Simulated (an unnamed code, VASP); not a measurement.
# NiHO2 (NiHO2 monolayer): VASP beside the unnamed code, part 2 of 3

One calculation is typed for both programs; each brings its own data sets. How far apart do they land? The cell is taken from a series of runs on this material, whose earlier steps may have relaxed, scaled, displaced or heated it; both programs get it as it stands.

VASP 6.6.1 and the unnamed code.

So far: Starting point; the unnamed code: single point, PBEsol, DFT+U, pair 1.

**3. VASP: single point, PBEsol, DFT+U, pair 1**

Level of this step: PBEsol, DFT+U (Ni d 4.8 eV), spin-polarised from a ferrimagnetic start; plane waves and PAW (Ni, O, H) (VASP).

The same cell, functional, mesh and smearing now go to VASP, with its own data sets.

Lines of VASP's logs that name or quote its potential files are left out.

Contents of INCAR:

```
SYSTEM = NiHO2
PREC = Accurate
ENCUT = 520
EDIFF = 1E-06
NELM = 200
ISMEAR = -1
SIGMA = 0.05
LREAL = .FALSE.
ALGO = Normal
GGA = PS
NBANDS = 20
ISPIN = 2
MAGMOM = 1.27 -0.34 0.02 0
LDAU = .TRUE.
LDAUTYPE = 2
LDAUL = 2 -1 -1
LDAUU = 4.8 0 0
LDAUJ = 0 0 0
LDAUPRINT = 1
LASPH = .TRUE.
LMAXMIX = 4
LORBIT = 11
LWAVE = .FALSE.
LCHARG = .FALSE.
ISIF = 2
GGA_COMPAT = .FALSE.
KPAR = 2
```

Contents of POSCAR:

```
NiHO2
1.0
    2.9785591380      0.0000002890      0.0000000000
   -1.4892798190      2.5795077360      0.0000000000
    0.0000000000      0.0000000000     17.9903920000
Ni O H
1 2 1
Direct
    0.6666670000      0.3333330000      0.4720140000
    0.0000003333      0.9999996667      0.4168890000
    0.3333336667      0.6666663333      0.5284540000
    0.3333336667      0.6666663333      0.5831110000
```

Contents of KPOINTS:

```
Automatic mesh
0
Gamma
10 10 1
0 0 0
```

PAW data sets: Ni, O and H (PBE family, release 64).

Run with:

```bash
$ mpirun -np 2 vasp_std
```

Numbers of over 12 decimals in the logs are rounded to 6 here.

Log:

```text
[banner, memory and clock lines left out]
running    2 mpi-ranks, on    1 nodes
 distrk:  each k-point on    1 cores,    2 groups
 distr:  one band on    1 cores,    1 groups

 POSCAR found type information on POSCAR NiO H
 POSCAR found :  3 types and       4 ions
|                                                                             |
|               ----> ADVICE to this user running VASP <----                  |
|                                                                             |
|     You enforced a specific xc type in the INCAR file but a different       |
|     [... a line on the potential file left out ...]
|     I HOPE YOU KNOW WHAT YOU ARE DOING!                                     |
|                                                                             |

 LDA part: xc-table for (Slater+PW92), standard interpolation
 POSCAR, INCAR and KPOINTS ok, starting setup
 FFT: planning ... GRIDC
 FFT: planning ... GRID_SOFT
 FFT: planning ... GRID
 WAVECAR not read
 entering main loop
       N       E                     dE             d eps       ncg     rms          rms(c)
DAV:   1     0.190756755759E+03    0.19076E+03   -0.96264E+03  1120   0.946E+02
DAV:   2     0.439513559648E+01   -0.18636E+03   -0.17400E+03  1368   0.248E+02
DAV:   3    -0.235038765234E+02   -0.27899E+02   -0.27246E+02  1340   0.110E+02
DAV:   4    -0.240691880292E+02   -0.56531E+00   -0.56437E+00  1400   0.189E+01
DAV:   5    -0.240762161661E+02   -0.70281E-02   -0.70278E-02  1364   0.195E+00    0.275E+01
DAV:   6    -0.211357070398E+02    0.29405E+01   -0.50653E+01  1524   0.139E+02    0.409E+01
DAV:   7    -0.186552886094E+02    0.24804E+01   -0.26147E+01  1412   0.718E+01    0.128E+01
DAV:   8    -0.198714156788E+02   -0.12161E+01   -0.45869E+00  1444   0.256E+01    0.718E+00
DAV:   9    -0.200542445565E+02   -0.18283E+00   -0.13373E+00  1456   0.835E+00    0.351E+00
DAV:  10    -0.199273710207E+02    0.12687E+00   -0.22826E-01  1392   0.524E+00    0.171E+00
DAV:  11    -0.200693111230E+02   -0.14194E+00   -0.93914E-02  1268   0.258E+00    0.932E-01
DAV:  12    -0.201497299416E+02   -0.80419E-01   -0.40004E-02  1308   0.153E+00    0.414E-01
DAV:  13    -0.201972730038E+02   -0.47543E-01   -0.62080E-03  1428   0.111E+00    0.248E-01
DAV:  14    -0.202659173217E+02   -0.68644E-01   -0.95953E-03  1336   0.590E-01    0.134E-01
[...]
DAV:  24    -0.203063237324E+02   -0.48165E-04   -0.15906E-06  1032   0.606E-03    0.135E-03
DAV:  25    -0.203063592796E+02   -0.35547E-04   -0.17278E-06  1064   0.554E-03    0.857E-04
DAV:  26    -0.203063724183E+02   -0.13139E-04   -0.43374E-07  1040   0.261E-03    0.538E-04
DAV:  27    -0.203063794350E+02   -0.70167E-05   -0.28339E-07   980   0.188E-03    0.279E-04
DAV:  28    -0.203063819467E+02   -0.25117E-05   -0.86127E-08  1048   0.122E-03    0.195E-04
DAV:  29    -0.203063836718E+02   -0.17251E-05   -0.45111E-08  1016   0.850E-04    0.149E-04
DAV:  30    -0.203063847356E+02   -0.10639E-05   -0.33705E-08   948   0.575E-04    0.153E-04
DAV:  31    -0.203063850529E+02   -0.31722E-06   -0.41474E-09  1004   0.327E-04
   1 F= -.20306385E+02 E0= -.20298576E+02  d E =-.156188E-01  mag=     1.0000
```

From OUTCAR (step 3):

```text
ion  position               nearest neighbor table
   1  0.667  0.333  0.472-   2 1.99   2 1.99   2 1.99   3 2.00   3 2.00   3 2.00
   2  0.000  1.000  0.417-   1 1.99   1 1.99   1 1.99
   3  0.333  0.667  0.528-   4 0.98   1 2.00   1 2.00   1 2.00
   4  0.333  0.667  0.583-   3 0.98

  LATTYP: Found a hexagonal cell.
 ALAT       =     2.9785591380
 C/A-ratio  =     6.0399646831

 Subroutine GETGRP returns: Found  6 space group operations
 (whereof  6 operations were pure point group operations)

The static configuration has the point symmetry C_3v.

 Found     14 irreducible k-points:

   k-points           NKPTS =     14   k-points in BZ     NKDIM =     14   number of bands    NBANDS=     20

   dimension x,y,z NGX =    24 NGY =   24 NGZ =  140
   dimension x,y,z NGXF=    48 NGYF=   48 NGZF=  280

   ENCUT  =  520.0 eV  38.22 Ry    6.18 a.u.   5.54  5.54 33.45*2*pi/ulx,y,z

   NELECT =      23.0000    total number of electrons

 k-points in reciprocal lattice and weights: Automatic mesh
   0.00000000  0.00000000  0.00000000       0.010
   0.10000000 -0.00000000  0.00000000       0.060
   0.20000000 -0.00000000  0.00000000       0.060
   0.30000000  0.00000000  0.00000000       0.060
   0.40000000  0.00000000  0.00000000       0.060
   0.50000000  0.00000000  0.00000000       0.030
   0.10000000  0.10000000  0.00000000       0.060
   0.20000000  0.10000000  0.00000000       0.120
   0.30000000  0.10000000  0.00000000       0.120
[...]
0.40000000  0.20000000  0.00000000       0.060
   0.30000000  0.30000000  0.00000000       0.060

atom =   1  type =  1  l = 2

 onsite density matrix

spin component  1

  0.9606 -0.0000 -0.0000 -0.0177 -0.0000
 -0.0000  0.9501 -0.0000  0.0000 -0.0177
 -0.0000 -0.0000  0.9768  0.0000  0.0000
 -0.0177  0.0000  0.0000  0.9501  0.0000
 -0.0000 -0.0177  0.0000  0.0000  0.9606

spin component  2

  0.7241 -0.0000 -0.0000 -0.3426 -0.0000
 -0.0000  0.5211 -0.0000  0.0000 -0.3426
 -0.0000 -0.0000  0.9768  0.0000  0.0000
 -0.3426  0.0000  0.0000  0.5211  0.0000
 -0.0000 -0.3426  0.0000  0.0000  0.7241

 occupancies and eigenvectors

  o =  0.2653  v =  0.0000  0.0000  0.0000  0.0000  0.0000 -0.5594  0.2841 -0.0000 -0.7493  0.2121      0.0000  0.0000  0.0000  0.0000  0.0000  0.0000  0.0000  0.0000  0.0000  0.0000
  o =  0.2653  v =  0.0000  0.0000  0.0000  0.0000  0.0000 -0.2121 -0.7493  0.0000 -0.2841 -0.5594      0.0000  0.0000  0.0000  0.0000  0.0000  0.0000  0.0000  0.0000  0.0000  0.0000
  o =  0.9369  v = -0.5595  0.2840 -0.0000 -0.7492  0.2121  0.0000  0.0000  0.0000  0.0000  0.0000      0.0000  0.0000  0.0000  0.0000  0.0000  0.0000  0.0000  0.0000  0.0000  0.0000
  o =  0.9369  v = -0.2121 -0.7492  0.0000 -0.2840 -0.5595  0.0000  0.0000  0.0000  0.0000  0.0000      0.0000  0.0000  0.0000  0.0000  0.0000  0.0000  0.0000  0.0000  0.0000  0.0000
  o =  0.9738  v =  0.7492  0.2121  0.0000 -0.5595 -0.2840  0.0000  0.0000  0.0000  0.0000  0.0000      0.0000  0.0000  0.0000  0.0000  0.0000  0.0000  0.0000  0.0000  0.0000  0.0000
  o =  0.9738  v = -0.2840  0.5595  0.0000  0.2121 -0.7492  0.0000  0.0000  0.0000  0.0000  0.0000      0.0000  0.0000  0.0000  0.0000  0.0000  0.0000  0.0000  0.0000  0.0000  0.0000
  o =  0.9768  v = -0.0000 -0.0000  1.0000  0.0000  0.0000  0.0000  0.0000  0.0000  0.0000  0.0000      0.0000  0.0000  0.0000  0.0000  0.0000  0.0000  0.0000  0.0000  0.0000  0.0000
  o =  0.9768  v =  0.0000  0.0000  0.0000  0.0000  0.0000 -0.0000 -0.0000 -1.0000  0.0000  0.0000      0.0000  0.0000  0.0000  0.0000  0.0000  0.0000  0.0000  0.0000  0.0000  0.0000
  o =  0.9799  v =  0.0000  0.0000  0.0000  0.0000  0.0000  0.7493  0.2121 -0.0000 -0.5594 -0.2841      0.0000  0.0000  0.0000  0.0000  0.0000  0.0000  0.0000  0.0000  0.0000  0.0000
  o =  0.9799  v =  0.0000  0.0000  0.0000  0.0000  0.0000 -0.2841  0.5594 -0.0000  0.2121 -0.7493      0.0000  0.0000  0.0000  0.0000  0.0000  0.0000  0.0000  0.0000  0.0000  0.0000

 average (electrostatic) potential at core
       1 -94.1965       2 -77.5712       3 -79.1388       4 -42.9305

 E-fermi :  -3.1625

 spin component 1
 k-point     1 :       0.0000    0.0000    0.0000
  band No.  band energies     occupation
    ...
      7      -7.1206      1.00000
      8      -7.1206      1.00000
      9      -4.9543      1.00000
     10      -4.9543      1.00000
     11      -4.1856      1.00000
     12      -2.4585      0.00000
     13      -2.4585      0.00000
     14      -1.5046      0.00000
     15       1.2837      0.00000
     16       2.6964      0.00000
    ...

 k-point     2 :       0.1000   -0.0000    0.0000
  band No.  band energies     occupation
    ...
      7      -7.1755      1.00000
      8      -7.1541      1.00000
      9      -5.2763      1.00000
     10      -4.9635      1.00000
     11      -4.0622      1.00000
     12      -2.7824      0.00050
     13      -2.5164      0.00000
     14      -1.2613      0.00000
     15       1.5313      0.00000
     16       2.9585      0.00000
    ...

 k-point     3 :       0.2000   -0.0000    0.0000
  band No.  band energies     occupation
    ...
      8      -7.1061      1.00000
      9      -5.6791      1.00000
     10      -5.0598      1.00000
     11      -4.0694      1.00000
     12      -3.3957      0.99066
     13      -2.6334      0.00003
     14      -0.6166      0.00000
     15       2.2265      0.00000
     16       3.6895      0.00000
     17       4.7898      0.00000
    ...

 k-point     4 :       0.3000    0.0000    0.0000
  band No.  band energies     occupation
    ...
      8      -7.1158      1.00000
      9      -5.8800      1.00000
     10      -5.3374      1.00000
     11      -4.7327      1.00000
     12      -3.4527      0.99699
     13      -2.7125      0.00012
     14       0.3442      0.00000
     15       3.3154      0.00000
     16       4.8193      0.00000
     17       5.8497      0.00000
    ...

 k-point     5 :       0.4000    0.0000    0.0000
  band No.  band energies     occupation
    ...
      8      -7.0026      1.00000
      9      -6.2397      1.00000
     10      -5.7547      1.00000
     11      -5.2616      1.00000
     12      -3.3375      0.97067
     13      -2.7330      0.00019
     14       1.5935      0.00000
     15       4.6985      0.00000
     16       5.3796      0.00000
     17       6.3910      0.00000
    ...

 k-point     6 :       0.5000    0.0000    0.0000
  band No.  band energies     occupation
    ...
      8      -6.7882      1.00000
      9      -6.6405      1.00000
     10      -6.0349      1.00000
     11      -5.3757      1.00000
     12      -3.2865      0.92261
     13      -2.7330      0.00019
     14       2.7131      0.00000
     15       3.8746      0.00000
     16       6.5242      0.00000
     17       6.8599      0.00000
    ...

  Total       -1.7431565     -1.7431565     -1.6231462     -0.0000000     -0.0000000      0.0000000
  in kB      -20.2052042    -20.2052042    -18.8141454     -0.0000000     -0.0000000      0.0000000
  external PRESSURE =     -19.7415179 kB  Pullay stress =       0.0000000 kB

  energy-cutoff  :      520.00
  volume of cell :      138.22
      direct lattice vectors                 reciprocal lattice vectors
     2.978559138  0.000000289  0.000000000     0.335732781  0.193835455  0.000000000
    -1.489279819  2.579507736  0.000000000    -0.000000038  0.387670845  0.000000000
     0.000000000  0.000000000 17.990392000     0.000000000  0.000000000  0.055585226

 POSITION                                       TOTAL-FORCE (eV/Angst)
 -----------------------------------------------------------------------------------
      1.48928      0.85984      8.49172        -0.000000      0.000000     -1.266396
     -1.48928      2.57951      7.50000         0.000000     -0.000000      1.203054
      0.00000      1.71967      9.50709        -0.000000      0.000000      0.418984
      0.00000      1.71967     10.49040        -0.000000      0.000000     -0.355642
 -----------------------------------------------------------------------------------
    total drift:                               -0.003519      0.002032      0.000024

  FREE ENERGIE OF THE ION-ELECTRON SYSTEM (eV)
  ---------------------------------------------------
  free  energy   TOTEN  =       -20.3063850529 eV

  energy  without entropy=      -20.2907662697  energy(sigma->0) =      -20.29857566

 total charge
# of ion       s       p       d       tot
------------------------------------------
    1        0.401   0.538   8.236   9.175
    2        1.584   3.242   0.000   4.826
    3        1.559   3.530   0.000   5.089
    4        0.613   0.112   0.000   0.725
--------------------------------------------------
tot          4.157   7.423   8.236  19.815

 magnetization (x)
# of ion       s       p       d       tot
------------------------------------------
    1        0.011   0.004   1.331   1.345
    2        0.002  -0.343   0.000  -0.341
    3        0.018   0.016   0.000   0.034
    4        0.005   0.000   0.000   0.005
--------------------------------------------------
tot          0.036  -0.323   1.331   1.044

[... 6 further parts left out ...]
```

**4. Differences**

Known differences besides the potentials themselves: VASP starts from the moments at which the unnamed code ended; U acts on the PAW sphere in VASP and on atomic orbitals in the unnamed code, so only states and trends compare; the data sets hold 31 valence electrons in the unnamed code (on its default PAW (the set named soft_2) files) and 23 in VASP; the cutoff is 420 eV in the unnamed code and 520 eV in VASP; the unnamed code makes its cores anew for this functional, VASP keeps those of its PBE data sets; site moments are counted in spheres of each program's own size. Total energies have different zeros and are not compared.

The two programs side by side:

| quantity | unnamed code | VASP | difference |
| --- | --- | --- | --- |
| total moment (μB) | 1.00 | 1.00 | 0.00 |
| moment on Ni1 (μB) | 1.27 | 1.34 | -0.07 |
| moment on O2 (μB) | -0.34 | -0.34 | 0.00 |

Where the cell holds vacuum, a pressure given here is an average over it and none of the material.

**5. The unnamed code: single point, PBEsol, DFT+U, pair 2**

With cell and atoms fixed, the geometry can't cause a difference; cores, projectors, grids and the points listed under the comparison can.

The cell is taken from a series of runs on this material, whose earlier steps may have relaxed, scaled, displaced or heated it; both programs get it as it stands.

Contents of input.yaml:

```yaml
crystal:
  lattice:
    - [2.978559138, 2.89e-07, 0.0]
    - [-1.489279819, 2.579507736, 0.0]
    - [0.0, 0.0, 17.990392]
  atoms:
    - { symbol: Ni, position: [0.666667, 0.333333, 0.472014], spin: 2.0 }
    - { symbol: O, position: [3.33e-07, 0.999999667, 0.416889] }
    - { symbol: O, position: [0.333333667, 0.666666333, 0.528454] }
    - { symbol: H, position: [0.333333667, 0.666666333, 0.583111] }
magnetization:
  spin_polarized: true
kpoints:
  mp_grid: { grid: [15, 15, 1] }
hamiltonian:
  xc: pbesol
  hubbard:
    sites: [{ species: Ni, l: d, u_eff: 2.4 }]
    projectors: ortho-atomic
scf:
  occupations: { method: fermi_dirac, width: 0.06 }
output:
  eigenvalues: true
```

Run with:

```bash
$ dft run input.yaml --threads 4 --pin off --max-ram 8192MiB --backend cpu --events-out ev --progress --plain --runs-dir out
```

Log:

```text
[...]
Crystal: 4 atoms, lattice volume = 138.224 Å³
Basis set: ecut = 420 eV, 2629 PW (Γ)
Bands: 21, of which v1, the nominal top of the filled ones, is band 16 counted from 1 (15 counted from 0)
Symmetry: 6 space group operations
[...]
k-points: 27 of 225 (time reversal used)
[...]
Starting moments: Σ|m| = 2 μB on 1 of 4 sites
[...]
k-point 1 ↑: bands = [... 12 lower, -4.0071, -3.8596, -2.9091, -1.1985, -1.0777, -0.4046, 2.3840, 3.8282, ... 1 higher]
  k-point 2 ↑: bands = [... 12 lower, -4.1076, -3.7620, -2.8367, -1.5664, -1.1511, -0.0850, 2.7069, 4.1703, ... 1 higher]
  k-point 26 ↓: bands = [... 12 lower, -3.9681, -3.4414, -2.9096, -0.3048, -0.1935, 4.9017, 6.5483, 6.6787, ... 1 higher]
Occupation matrices written to <dir>
[key lines of the parts left out:]
SCF converged after 21 iterations
Magnetization: 1.0000 μB (16.0000 up, 15.0000 down)
Free energy (F): -6938.765727 eV
Fermi energy:    -1.768789 eV
```

It took 2.3 min on 4 threads of Arm Neoverse V1, shared host; peak memory 0.99 GiB.

**6. VASP: single point, PBEsol, DFT+U, pair 2**

The same cell, functional, mesh and smearing now go to VASP, with its own data sets.

Changes to INCAR since step 3:

```diff
@@ -6,3 +6,3 @@
 ISMEAR = -1
-SIGMA = 0.05
+SIGMA = 0.06
 LREAL = .FALSE.
@@ -12,3 +12,3 @@
 ISPIN = 2
-MAGMOM = 1.27 -0.34 0.02 0
+MAGMOM = 1 -0.1 0.03 0
 LDAU = .TRUE.
@@ -16,3 +16,3 @@
 LDAUL = 2 -1 -1
-LDAUU = 4.8 0 0
+LDAUU = 2.4 0 0
 LDAUJ = 0 0 0
```

POSCAR is that of step 3.

Contents of KPOINTS:

```
Automatic mesh
0
Gamma
15 15 1
0 0 0
```

Run with:

```bash
$ mpirun -np 2 vasp_std
```

Log:

```text
[banner, memory and clock lines left out]
running    2 mpi-ranks, on    1 nodes
[...]
[... a notice as in an earlier step ...]

 LDA part: xc-table for (Slater+PW92), standard interpolation
 POSCAR, INCAR and KPOINTS ok, starting setup
[...]
entering main loop
       N       E                     dE             d eps       ncg     rms          rms(c)
DAV:   1     0.193510189661E+03    0.19351E+03   -0.94339E+03  2160   0.940E+02
DAV:   2     0.425944778894E+01   -0.18925E+03   -0.17647E+03  2612   0.244E+02
DAV:   3    -0.254065142750E+02   -0.29666E+02   -0.29164E+02  2640   0.111E+02
DAV:   4    -0.260444805268E+02   -0.63797E+00   -0.63671E+00  2640   0.202E+01
[...]
DAV:  27    -0.212258120995E+02   -0.31935E-05   -0.13254E-07  1932   0.129E-03    0.197E-04
DAV:  28    -0.212258138234E+02   -0.17239E-05   -0.46001E-08  1836   0.664E-04    0.145E-04
DAV:  29    -0.212258146555E+02   -0.83211E-06   -0.15449E-08  1872   0.737E-04
   1 F= -.21225815E+02 E0= -.21215971E+02  d E =-.196881E-01  mag=     1.0000
```

OUTCAR, selected parts (step 6):

```text
  Total       -2.2370411     -2.2370411     -2.0956625     -0.0000000      0.0000000      0.0000000
  in kB      -25.9298994    -25.9298994    -24.2911582     -0.0000000      0.0000000      0.0000000
  external PRESSURE =     -25.3836523 kB  Pullay stress =       0.0000000 kB

 POSITION                                       TOTAL-FORCE (eV/Angst)
 -----------------------------------------------------------------------------------
      1.48928      0.85984      8.49172        -0.000000      0.000000     -1.601910
     -1.48928      2.57951      7.50000         0.000000      0.000000      1.640709
      0.00000      1.71967      9.50709        -0.000000      0.000000      0.249162
      0.00000      1.71967     10.49040         0.000000      0.000000     -0.287961
 -----------------------------------------------------------------------------------
    total drift:                               -0.003521      0.002033      0.000058

  FREE ENERGIE OF THE ION-ELECTRON SYSTEM (eV)
  ---------------------------------------------------
  free  energy   TOTEN  =       -21.2258146555 eV

  energy  without entropy=      -21.2061265868  energy(sigma->0) =      -21.21597062

 magnetization (x)
# of ion       s       p       d       tot
------------------------------------------
    1        0.004   0.003   1.015   1.022
    2        0.005  -0.099   0.000  -0.094
    3        0.020   0.029   0.000   0.049
    4        0.005   0.001   0.000   0.006
--------------------------------------------------
tot          0.034  -0.066   1.015   0.983

[... 1 part as in an earlier step ...]

[... 2 further parts left out ...]
[key lines of the parts left out:]
E-fermi :  -2.8786
```

**7. Comparison**

What differs besides the data sets and the points named for the pairs above, as far as they apply: the data sets hold 31 valence electrons in the unnamed code (on its default PAW (the set named soft_2) files) and 23 in VASP. Total energies have different zeros and are not compared.

Compared:

| quantity | unnamed code | VASP | difference |
| --- | --- | --- | --- |
| total moment (μB) | 1.00 | 1.00 | 0.00 |
| moment on Ni1 (μB) | 1.00 | 1.02 | -0.02 |
| moment on O2 (μB) | -0.10 | -0.09 | 0.00 |

Where the cell holds vacuum, a pressure given here is an average over it and none of the material.

(Part 2 of 3 ends here.)

[Lines on the potential files, build, host, timing and source positions are cut from VASP's logs without a mark.]

[Logs are printed without paths, hosts, clocks, repeated set-up lines and the standing remarks that a program may print on its own settings, such as how far it seeks lower states.]

[Hosts, paths, dates, database ids (printed as entryN), source tags and the programs' standing remarks are cut or masked in the printed files.]

[VASP runs that did not converge can be left out without a line of their own.]
